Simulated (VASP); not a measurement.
Something may be wrong with this VASP 6.6.1 calculation of RbVF3.

INCAR

```
SYSTEM = RbVF3
PREC = Accurate ; ENCUT = 400
EDIFF = 1E-6 ; ISMEAR = 0
SIGMA = 0.1 ; LREAL = .FALSE.
LASPH = .TRUE. ; NELM = 2
ALGO = Normal ; ISIF = 2
LWAVE = .FALSE. ; LCHARG = .FALSE.
ISPIN = 2 ; MAGMOM = 0 2 0 0 0
LORBIT = 11 ; LMAXMIX = 4
GGA = CX ; LUSE_VDW = .TRUE.
AGGAC = 0.0
```

KPOINTS

```
Automatic mesh
0
G
  7 7 7
  0 0 0
```

Contents of POSCAR:

```
RbVF3
1.0
    4.1820000000      0.0000000000      0.0000000000
    0.0000000000      4.1820000000      0.0000000000
    0.0000000000      0.0000000000      4.1820000000
Rb V F
1 1 3
Cartesian
    0.0000000000      0.0000000000      0.0000000000
    2.0910000000      2.0910000000      2.0910000000
    2.0910000000      0.0000000000      2.0910000000
    0.0000000000      2.0910000000      2.0910000000
    2.0910000000      2.0910000000      0.0000000000
```

Potentials or basis: VASP PAW PBE potentials, release 64 (Rb_sv, V_sv, F_s).

Launch:

```console
$ cat potpaw_PBE.64/Rb_sv/POTCAR potpaw_PBE.64/V_sv/POTCAR potpaw_PBE.64/F_s/POTCAR > POTCAR
$ mpirun -np 1 vasp_std > vasp.out
```

OUTCAR:

```text
SYSTEM = RbVF3
   PREC = Accurate
   ENCUT = 400
   EDIFF = 1E-6
   ISMEAR = 0
   LREAL = .FALSE.
   LASPH = .TRUE.
   NELM = 2
   ISIF = 2
   ISPIN = 2
   LORBIT = 11
   GGA = CX

 ion  position               nearest neighbor table
   1  0.000  0.000  0.000-   3 2.96   4 2.96   5 2.96   3 2.96   4 2.96   4 2.96   5 2.96   4 2.96
                             3 2.96   5 2.96   3 2.96   5 2.96   2 3.62   2 3.62   2 3.62   2 3.62
   2  0.500  0.500  0.500-   3 2.09   4 2.09   5 2.09   5 2.09   3 2.09   4 2.09   1 3.62   1 3.62
                             1 3.62   1 3.62   1 3.62   1 3.62   1 3.62   1 3.62
   3  0.500  0.000  0.500-   2 2.09   2 2.09   1 2.96   1 2.96   1 2.96   1 2.96
[... 1398 lines left out ...]
      0.00000      0.00000      0.00000         0.000000      0.000000      0.000000
      2.09100      2.09100      2.09100         0.000000      0.000000      0.000000
      2.09100      0.00000      2.09100         0.000000      0.000000      0.000000
      0.00000      2.09100      2.09100         0.000000      0.000000      0.000000
      2.09100      2.09100      0.00000         0.000000      0.000000      0.000000
 -----------------------------------------------------------------------------------
    total drift:                                0.000000      0.000000      0.000000

  FREE ENERGIE OF THE ION-ELECTRON SYSTEM (eV)
  ---------------------------------------------------
  free  energy   TOTEN  =        -3.8412110103 eV

  energy  without entropy=       -3.8375936206  energy(sigma->0) =       -3.83940232

Total vdW correction in eV:      8.5361535

 total charge

# of ion       s       p       d       tot
------------------------------------------
    1        2.006   4.742   0.040   6.789
    2        2.098   5.973   2.811  10.881
    3        1.749   4.961   0.000   6.710
    4        1.749   4.961   0.000   6.710
    5        1.749   4.961   0.000   6.710
--------------------------------------------------
tot          9.350  25.599   2.851  37.800

 magnetization (x)

# of ion       s       p       d       tot
------------------------------------------
    1       -0.001   0.005   0.008   0.012
    2        0.002   0.007   2.438   2.447
    3        0.002   0.024   0.000   0.027
    4        0.002   0.024   0.000   0.027
    5        0.002   0.024   0.000   0.027
--------------------------------------------------
tot          0.009   0.085   2.446   2.539
```

On the terminal:

```text
POSCAR found type information on POSCAR RbV F
[... 47 lines left out ...]
 -----------------------------------------------------------------------------
```

Q: How did it end, and where is the flaw?

A: The run did not converge. The input holds a flaw that was put in on purpose: too few electronic steps (NELM = 2).

Time and hardware: the VASP run behind this (5 atoms in its input, 2 SCF iterations) lasted 34 s of wall time on one MPI rank of Intel Xeon Platinum 8175M (Skylake/Cascade Lake). The host was shared with other jobs.
